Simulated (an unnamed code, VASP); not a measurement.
**Ba7Al24Si25O93 (glassy 57SiO2-27Al2O3-16BaO (mol %)) in two plane-wave programs**

Aim: how closely do two programs agree when they are given the same cell, functional and k mesh? The cell is taken from a series of runs on this material, whose earlier steps may have relaxed, scaled, displaced or heated it; both programs get it as it stands.

Main program and level: unnamed code; plane waves, with VASP 6.6.1 beside it; PBE.

### 1. The structure

The cell holds 149 atoms: 25 Si, 24 Al, 7 Ba and 93 O. Its edges and angles: a = 12.514 Å, b = 12.514 Å, c = 12.514 Å, α = 90.0°, β = 90.0°, γ = 90.0°. As first built, before any earlier steps moved the atoms or strained the cell (in the runner's words): 149 atoms (25 Si, 24 Al, 7 Ba, 93 O) placed at random at 3.22 g/cm^3, melted at 4000 K for 10 ps at fixed volume with the Morse and Coulomb pair potential with partial charges (Pedone, Malavasi, Menziani, Cormack and Segre, J. Phys. Chem. B 110, 11780 (2006)). Quenched from 4000 K to 300 K at 25 K/ps and fixed volume, held 5 ps.

### 2. The unnamed code: single point, PBE

The unnamed code runs on its PAW soft_1 files.

With cell and atoms fixed, the geometry can't cause a difference; cores, projectors, grids and the points listed under the comparison can.

Input file input.yaml:

```yaml
crystal:
  lattice:
    - [12.514, 0.0, 0.0]
    - [0.0, 12.514, 0.0]
    - [0.0, 0.0, 12.514]
  atoms:
    - { symbol: Si, position: [0.64357, 0.2394, 0.01029] }
    - { symbol: Si, position: [0.49532, 0.48535, 0.39649] }
    - { symbol: Si, position: [0.5764, 0.72184, 0.6669] }
    - { symbol: Si, position: [0.1826, 0.23865, 0.41625] }
    - { symbol: Si, position: [0.60424, 0.38747, 0.8107] }
    - { symbol: Si, position: [0.8887, 0.721, 0.89425] }
    - { symbol: Si, position: [0.6292, 0.35352, 0.55332] }
    - { symbol: Si, position: [0.85724, 0.10276, 0.99796] }
    - { symbol: Si, position: [0.2603, 0.75945, 0.86175] }
    - { symbol: Si, position: [0.65949, 0.82917, 0.87854] }
    - { symbol: Si, position: [0.7625, 0.51578, 0.96061] }
    - { symbol: Si, position: [0.43938, 0.90386, 0.56042] }
    - { symbol: Si, position: [0.14288, 0.54502, 0.92952] }
    - { symbol: Si, position: [0.2374, 0.72188, 0.19826] }
    - { symbol: Si, position: [0.45747, 0.07521, 0.74529] }
    - { symbol: Si, position: [0.27336, 0.60062, 0.42044] }
    - { symbol: Si, position: [0.28202, 0.21052, 0.62651] }
    - { symbol: Si, position: [0.10825, 0.95542, 0.91434] }
    - { symbol: Si, position: [0.09977, 0.14128, 0.76837] }
    - { symbol: Si, position: [0.48634, 0.37065, 0.15933] }
    - { symbol: Si, position: [0.81008, 0.14834, 0.31128] }
    - { symbol: Si, position: [0.26278, 0.74394, 0.6241] }
    - { symbol: Si, position: [0.35536, 0.54941, 0.03747] }
    - { symbol: Si, position: [0.98238, 0.95741, 0.29466] }
    - { symbol: Si, position: [0.00681, 0.77514, 0.67626] }
    - { symbol: Al, position: [0.829, 0.39574, 0.40236] }
    - { symbol: Al, position: [0.88262, 0.22622, 0.70943] }
    - { symbol: Al, position: [0.27685, 0.19413, 0.1813] }
    - { symbol: Al, position: [0.19788, 0.96264, 0.15596] }
    - { symbol: Al, position: [0.78681, 0.55179, 0.1935] }
[... 113 atom lines left out ...]
    - { symbol: O, position: [0.48177, 0.9236, 0.06626] }
    - { symbol: O, position: [0.93064, 0.72514, 0.59105] }
    - { symbol: O, position: [0.28135, 0.19935, 0.49915] }
    - { symbol: O, position: [0.64477, 0.82227, 0.37969] }
    - { symbol: O, position: [0.13975, 0.35267, 0.44104] }
    - { symbol: O, position: [0.72433, 0.06382, 0.36286] }
kpoints:
  mp_grid: { grid: [1, 1, 1] }
hamiltonian:
  xc: pbe
  pseudopotentials: { kind: paw, paw: { folder: soft_1 } }
scf:
  occupations: { method: gaussian, width: 0.025 }
output:
  forces: true
```

On the command line:

```sh
> dft run input.yaml --threads 8 --pin off --max-ram 15872MiB --backend cpu --events-out ev --progress --plain --runs-dir out
```

Numbers of over 12 decimals in the logs are rounded to 6 here.

The program printed:

```text
Engine: dft, x86_64-unknown-linux-gnu
Pseudopotentials: kind: paw
Pseudopotential: Si, paw, valence charge 4, recommended cutoff 420 eV (normal), soft_1/Si.paw
Pseudopotential: Al, paw, valence charge 3, recommended cutoff 420 eV (normal), soft_1/Al.paw
Pseudopotential: Ba, paw, valence charge 10, recommended cutoff 420 eV (normal), soft_1/Ba.paw
Pseudopotential: O, paw, valence charge 6, recommended cutoff 420 eV (normal), soft_1/O.paw
Functional definition: PBE
  parameter kappa = 0.804
  parameter beta = 0.066725
  exchange = pbe_x(kappa = kappa, mu = beta*pi^2/3)
  correlation = pbe_c(beta = beta)
Crystal: 149 atoms, lattice volume = 1959.695 Å³
Basis set: ecut = 420 eV, 38401 PW (Γ), exchange–correlation on 180×180×180 points (8 copies of the dense FFT grid, shifted against one another)
Bands: 549, of which v1, the nominal top of the filled ones, is band 400 counted from 1 (399 counted from 0)
Symmetry: 1 space group operations
Space group: P1 (ITA 1), of the structure as read, at distance tolerance 1.3e-4 Å
k-points: 1
Non-local potential: Si, projectors of the file, l = 0: 2, l = 1: 2, l = 2: 1
Non-local potential: Al, projectors of the file, l = 0: 2, l = 1: 2, l = 2: 1
Non-local potential: Ba, projectors of the file, l = 0: 3, l = 1: 2, l = 2: 2, l = 3: 2
Non-local potential: O, projectors of the file, l = 0: 2, l = 1: 2, l = 2: 1
PAW form: soft (Blöchl's): semilocal exchange-correlation on the pseudo side does not see the compensation charge
PAW one-centre angular grid: Si, 110 points (default); XC on 64 Gauss nodes
PAW one-centre angular grid: Al, 110 points (default); XC on 64 Gauss nodes
PAW one-centre angular grid: Ba, 194 points (default); XC on 64 Gauss nodes
PAW one-centre angular grid: O, 110 points (default); XC on 64 Gauss nodes
Initial density: superposition of atomic densities (chi_scale 0.1, normalization cell, long waves 29 % of neutral atoms (reshape's long-wave potential 1.29 eV rms, cloud 2.81 Å wide))
Initial wavefunctions: pseudopotential atomic-orbital guess
Functional: x = pbe(κ = 0.804, μ = 0.219515), c = pbe(β = 0.066725)
SCF iter   1: F=—  HF=-123472.506128 eV  |F-HF|=—  |Δ(HF+E_count)|=         —  Δρ=1.10e-1  dr2=2.66e2  ethr=3.10e-3  ⟨swp⟩=7.0  Hψ=2680  notcnv=0  defer=135
preconditioner: auto → Resta (q_TF=auto, 2.350 Å⁻¹)  ε∞=3.8  [insulator: Δε(μ)=0.584 eV  Ē_g=14.000 eV  σ=0.025 eV  W_gap=1.00  n_scr=436 (ndim 8)  ℏωp=23.5 eV  f_vac=0.013  D(μ)=0.00/eV (n_scr^D=0)  ε∞_Penn≈3.8]
SCF iter   2: F=—  HF=-123403.807383 eV  |F-HF|=—  |Δ(HF+E_count)|=    6.87e1  Δρ=4.17e-2  dr2=3.95e1  ethr=3.10e-3  ⟨swp⟩=4.0  Hψ=1441  notcnv=0  defer=141
SCF iter   3: F=—  HF=-123395.493963 eV  |F-HF|=—  |Δ(HF+E_count)|=    8.31e0  Δρ=1.90e-2  dr2=1.14e1  ethr=3.10e-3  ⟨swp⟩=5.0  Hψ=733  notcnv=0  defer=56
automatic band count: iteration 3 solves 464 bands in place of 549: the levels show a gap, and the empty bands left out lie too high to hold charge; the band table lists the bands solved (type scf.n_extra_bands for more)
SCF iter   4: F=—  HF=-123393.151823 eV  |F-HF|=—  |Δ(HF+E_count)|=    2.34e0  Δρ=6.48e-3  dr2=6.99e-1  ethr=1.42e-3  ⟨swp⟩=4.0  Hψ=846  notcnv=0  defer=59
SCF iter   5: F=—  HF=-123393.164231 eV  |F-HF|=—  |Δ(HF+E_count)|=   1.24e-2  Δρ=3.04e-3  dr2=1.86e-1  ethr=8.74e-5  ⟨swp⟩=3.0  Hψ=1137  notcnv=0  defer=59
SCF iter   6: F=—  HF=-123393.188236 eV  |F-HF|=—  |Δ(HF+E_count)|=   2.40e-2  Δρ=9.16e-4  dr2=2.16e-2  ethr=2.32e-5  ⟨swp⟩=3.0  Hψ=748  notcnv=0  defer=59
SCF iter   7: F=—  HF=-123393.197862 eV  |F-HF|=—  |Δ(HF+E_count)|=   9.63e-3  Δρ=5.55e-4  dr2=5.23e-3  ethr=2.71e-6  ⟨swp⟩=2.0  Hψ=924  notcnv=0  defer=59
SCF iter   8: F=—  HF=-123393.198243 eV  |F-HF|=—  |Δ(HF+E_count)|=   3.81e-4  Δρ=9.99e-5  dr2=2.94e-4  ethr=6.53e-7  ⟨swp⟩=2.0  Hψ=790  notcnv=0  defer=59
SCF iter   9: F=—  HF=-123393.198609 eV  |F-HF|=—  |Δ(HF+E_count)|=   3.66e-4  Δρ=7.96e-5  dr2=9.70e-5  ethr=3.68e-8  ⟨swp⟩=2.0  Hψ=796  notcnv=0  defer=59
SCF iter  10: F=—  HF=-123393.203076 eV  |F-HF|=—  |Δ(HF+E_count)|=   4.47e-3  Δρ=1.62e-5  dr2=5.38e-6  ethr=1.21e-8  ⟨swp⟩=2.0  Hψ=790  notcnv=0  defer=59
SCF iter  11: F=—  HF=-123393.203081 eV  |F-HF|=—  |Δ(HF+E_count)|=   5.67e-6  Δρ=8.06e-6  dr2=1.12e-6  ethr=6.72e-10  ⟨swp⟩=2.0  Hψ=723  notcnv=0  defer=59
SCF iter  12: F=—  HF=-123393.203082 eV  |F-HF|=—  |Δ(HF+E_count)|=   3.59e-7  Δρ=3.35e-6  dr2=1.92e-7  ethr=1.40e-10  ⟨swp⟩=2.0  Hψ=789  notcnv=0  defer=59
SCF iter  13: F=-123393.203082 eV  HF=-123393.203082 eV  |F-HF|=1.83e-8  |Δ(HF+E_count)|=   6.09e-8  Δρ=8.90e-7  dr2=1.92e-8  ethr=1.25e-11  ⟨swp⟩=4.0  Hψ=1510  notcnv=0
SCF 1 converged in 13 iterations: F = -123393.203082 eV  dr2 = 1.92e-8
  greatest PAW one-centre occupation: 0.955 electrons in one spin orbital (limit 2), on the Ba atom at site 52 (counted from 0), in its partial waves of l = 0
SCF converged after 13 iterations
Free energy (F): -123393.203082 eV
Harris-Foulkes:  -123393.203082 eV  (|F-HF|=1.83e-8)
Internal energy: -123393.203082 eV  (E = F + TS)
E sigma→0 (E₀):  -123393.203082 eV
Fermi energy:    6.696405 eV
--- Per-component energies (eV) ---
  E_band       = -2422.290979
  E_kinetic    = 18836.876112
  E_local      = -47208.596455  (includes V_loc(G=0)·N_el)
  E_nonlocal   = 6330.594020
  E_hartree    = 17798.676508
  E_xc         = -10458.091355
  E_vxc        = -11411.951173  (∫ρ·V_xc dr)
  E_paw        = -75653.290362  (= ΣΔE_a)
  E_vpaw       = -4566.632958  (= ΣTr[D̂ρ^β])
  E_aug_tail   = 0.075027  (compensation charges beyond the density's cutoff)
  E_ewald      = -33039.446577
  E_smearing   = -0.000000  (= −TS)
  E_closure    = 0.000000  (closes the sum)
  Σ components = -123393.203082   (vs F -123393.203082, Δ=0.00e0)
--- Forces (eV/Å), atoms counted from 1 ---
  atom   1  Si     0.44513258    -1.36862287    -0.12027557
  atom   2  Si    -2.00983449    -0.45155469    -1.55236638
  atom   3  Si     0.99241639     2.92749502     0.50729046
  atom   4  Si    -2.16094534    -0.39729582     1.73569228
  atom   5  Si     2.47025968    -0.33706333     1.10054388
  atom   6  Si    -2.01517636    -0.56034369     1.47384946
  atom   7  Si    -1.53377828    -0.19289896     1.27991040
  atom   8  Si    -1.38709482    -0.14568133     0.90015243
  atom   9  Si     1.03950942     3.15675110     0.52508673
  atom  10  Si    -0.11597422     1.93966051    -2.84179797
  atom  11  Si     2.14158779     0.79305988     2.65456556
  atom  12  Si    -0.88791613     0.03649565     1.41021648
  atom  13  Si     1.28278236     1.73405146     1.88052861
  atom  14  Si     0.74529798    -7.97963556     1.56482893
  atom  15  Si    -0.08464626    -0.24180437     0.45215004
  atom  16  Si    -0.35687395     0.14754351    -0.96431835
  atom  17  Si    -2.72080735    -0.27677578     1.96339254
  atom  18  Si    -1.10376659    -1.98485668    -2.02956680
  atom  19  Si     0.91661699     1.40592192    -1.67636303
  atom  20  Si    -1.35656191    -1.46270570     0.67448918
  atom  21  Si     1.17901596    -2.37750521     1.83813653
  atom  22  Si    -1.80862813    -0.91261406     0.47113352
  atom  23  Si    -2.91584392     0.95081792    -0.41144581
  atom  24  Si    -1.56149614     1.42543440    -1.88306207
[...]
atom 142  O     -0.48744119    -0.89330888    -0.49805025
  atom 143  O      0.42727431     0.34524417    -1.22937361
  atom 144  O     -0.54018233    -1.38245561     0.81971296
  atom 145  O     -2.18169753    -2.90730392    -2.33288332
  atom 146  O      1.14190033    -0.64976531    -1.48347632
  atom 147  O     -1.07515594    -1.05891808    -1.02437735
  atom 148  O      0.40096114     1.15962825    -0.49986077
  atom 149  O     -1.13912178    -0.95409471     0.10183365
  max |Σ_I F_I| component: 1.81e-5 eV/Å
```

Wall time 11 s (8 threads of Intel Xeon Platinum 8581C at 2.30GHz (Emerald Rapids), shared host); peak memory 3.1 GiB.

### 3. VASP: single point, PBE

The same cell, functional, mesh and smearing now go to VASP, with its own data sets.

Lines of VASP's logs that name or quote its potential files are left out.

Input file INCAR:

```
SYSTEM = Ba7Al24Si25O93
PREC = Accurate
ENCUT = 520
EDIFF = 1E-06
NELM = 120
ISMEAR = 0
SIGMA = 0.025
LREAL = Auto
ALGO = Normal
GGA = PE
NBANDS = 504
LORBIT = 11
LWAVE = .FALSE.
LCHARG = .FALSE.
ISIF = 2
LASPH = .TRUE.
GGA_COMPAT = .FALSE.
EFERMI = MIDGAP
```

Input file POSCAR:

```
Ba7Al24Si25O93
1.0
   12.5140000000      0.0000000000      0.0000000000
    0.0000000000     12.5140000000      0.0000000000
    0.0000000000      0.0000000000     12.5140000000
Si Al Ba O
25 24 7 93
Direct
    0.6435700000      0.2394000000      0.0102900000
    0.4953200000      0.4853500000      0.3964900000
    0.5764000000      0.7218400000      0.6669000000
    0.1826000000      0.2386500000      0.4162500000
    0.6042400000      0.3874700000      0.8107000000
    0.8887000000      0.7210000000      0.8942500000
    0.6292000000      0.3535200000      0.5533200000
    0.8572400000      0.1027600000      0.9979600000
    0.2603000000      0.7594500000      0.8617500000
    0.6594900000      0.8291700000      0.8785400000
    0.7625000000      0.5157800000      0.9606100000
    0.4393800000      0.9038600000      0.5604200000
    0.1428800000      0.5450200000      0.9295200000
    0.2374000000      0.7218800000      0.1982600000
    0.4574700000      0.0752100000      0.7452900000
    0.2733600000      0.6006200000      0.4204400000
    0.2820200000      0.2105200000      0.6265100000
    0.1082500000      0.9554200000      0.9143400000
    0.0997700000      0.1412800000      0.7683700000
    0.4863400000      0.3706500000      0.1593300000
    0.8100800000      0.1483400000      0.3112800000
    0.2627800000      0.7439400000      0.6241000000
    0.3553600000      0.5494100000      0.0374700000
    0.9823800000      0.9574100000      0.2946600000
    0.0068100000      0.7751400000      0.6762600000
    0.8290000000      0.3957400000      0.4023600000
    0.8826200000      0.2262200000      0.7094300000
    0.2768500000      0.1941300000      0.1813000000
    0.1978800000      0.9626400000      0.1559600000
    0.7868100000      0.5517900000      0.1935000000
[... 113 atom lines left out ...]
    0.4817700000      0.9236000000      0.0662600000
    0.9306400000      0.7251400000      0.5910500000
    0.2813500000      0.1993500000      0.4991500000
    0.6447700000      0.8222700000      0.3796900000
    0.1397500000      0.3526700000      0.4410400000
    0.7243300000      0.0638200000      0.3628600000
```

Input file KPOINTS:

```
Automatic mesh
0
Gamma
1 1 1
0 0 0
```

Potentials, in the order of the species: Si, Al, Ba_sv and O (PBE family, release 64).

On the command line:

```sh
> export OMP_NUM_THREADS=3
> mpirun -np 1 vasp_gam
```

The program printed:

```text
[banner, memory and clock lines left out]
running    1 mpi-ranks, on    1 nodes
[...]
Offloading initialized ...    1 GPUs detected
[...]
LDA part: xc-table for (Slater+PW92), standard interpolation
 POSCAR, INCAR and KPOINTS ok, starting setup
[...]
entering main loop
       N       E                     dE             d eps       ncg     rms          rms(c)
DAV:   1     0.743489097112E+04    0.74349E+04   -0.47074E+05  1016   0.156E+03
DAV:   2    -0.601189253097E+03   -0.80361E+04   -0.77657E+04  1240   0.376E+02
DAV:   3    -0.126293335318E+04   -0.66174E+03   -0.65715E+03  1192   0.115E+02
DAV:   4    -0.128025806420E+04   -0.17325E+02   -0.17254E+02  1208   0.185E+01
[...]
DAV:  18    -0.110956654233E+04   -0.48442E-05   -0.78899E-05  1160   0.153E-02    0.132E-02
DAV:  19    -0.110956654106E+04    0.12695E-05   -0.65627E-06  1168   0.487E-03    0.572E-03
DAV:  20    -0.110956654118E+04   -0.11904E-06   -0.21225E-06   776   0.408E-03
   1 F= -.11095665E+04 E0= -.11095665E+04  d E =0.000000E+00
```

Hardware: 1 × NVIDIA H100 80GB HBM3 (shared with other runs) with 1 MPI rank × 3 threads of AMD EPYC 7R13 (Zen 3), shared host.

From OUTCAR (step 3):

```text
  Total       60.3618331     87.0079544     81.5092091     11.4650604     -4.3128142      2.2171203
  in kB       49.3497038     71.1346320     66.6390519      9.3734287     -3.5260046      1.8126393
  external PRESSURE =      62.3744626 kB  Pullay stress =       0.0000000 kB

  FREE ENERGIE OF THE ION-ELECTRON SYSTEM (eV)
  ---------------------------------------------------
  free  energy   TOTEN  =     -1109.5665411827 eV

  energy  without entropy=    -1109.5665411827  energy(sigma->0) =    -1109.56654118

[... 3 further parts left out ...]
[key lines of the parts left out:]
E-fermi :   4.5806
```

Harder data sets than Ba_sv exist (the GW ones), and pressures, volumes and forces can shift noticeably with them.

### 4. Differences

Known differences besides the potentials themselves: the cutoff is 420 eV in the unnamed code and 520 eV in VASP (PREC = Accurate, projectors in real space). Total energies have different zeros and are not compared.

Both answers:

```
              quantity  unnamed  VASP  difference
gap on the k mesh (eV)   3.220  3.201      +0.019
```

Forces on 10 of the 149 atoms, those with the largest forces and the largest differences (eV/Å; atoms numbered as in POSCAR):

```
atom         unnamed x, y, z            VASP x, y, z
Si14    0.745, -7.980, 1.565    0.777, -7.989, 1.565
Al30  -1.758, -2.906, -2.031  -1.781, -2.945, -2.041
Ba56  -0.132, -0.331, -0.368  -0.029, -0.261, -0.339
 O71  -2.469, -1.476, -4.081  -2.498, -1.513, -4.099
 O88   2.496, -0.065, -0.169   2.424, -0.153, -0.199
O110     5.054, 2.164, 0.045    5.078, 2.171, -0.022
O123    2.289, 7.650, -1.083    2.241, 7.693, -1.102
O125    2.128, 3.215, -0.227    2.189, 3.293, -0.236
O145  -2.182, -2.907, -2.333  -2.232, -2.896, -2.357
O147  -1.075, -1.059, -1.024  -0.981, -1.093, -0.974
```

The forces differ by 29 meV/Å r.m.s., which is 2.2 % of the r.m.s. force of 1.317 eV/Å (both taken over all components). A gap on the mesh is an upper bound, since the band edges may lie between its points.

### 5. Summary of results

```yaml
r_m_s_force_difference_single_point_pbe: 2.2 % of the r.m.s. force
```

**Reading.** The r.m.s. force difference is 2.2 % of the r.m.s. force (single point, PBE), within the 3 % picked in this series as the mark of a large difference. Such differences can come from data sets, numerical settings and the points named under the comparisons, not from the functional's error against experiment.

[Lines on the potential files, build, host, timing and source positions are cut from VASP's logs without a mark.]

[Logs are printed without paths, hosts, clocks, repeated set-up lines and the standing remarks that a program may print on its own settings, such as how far it seeks lower states.]

[Hosts, paths, dates, database ids (printed as entryN), source tags and the programs' standing remarks are cut or masked in the printed files.]

[VASP runs that did not converge can be left out without a line of their own.]
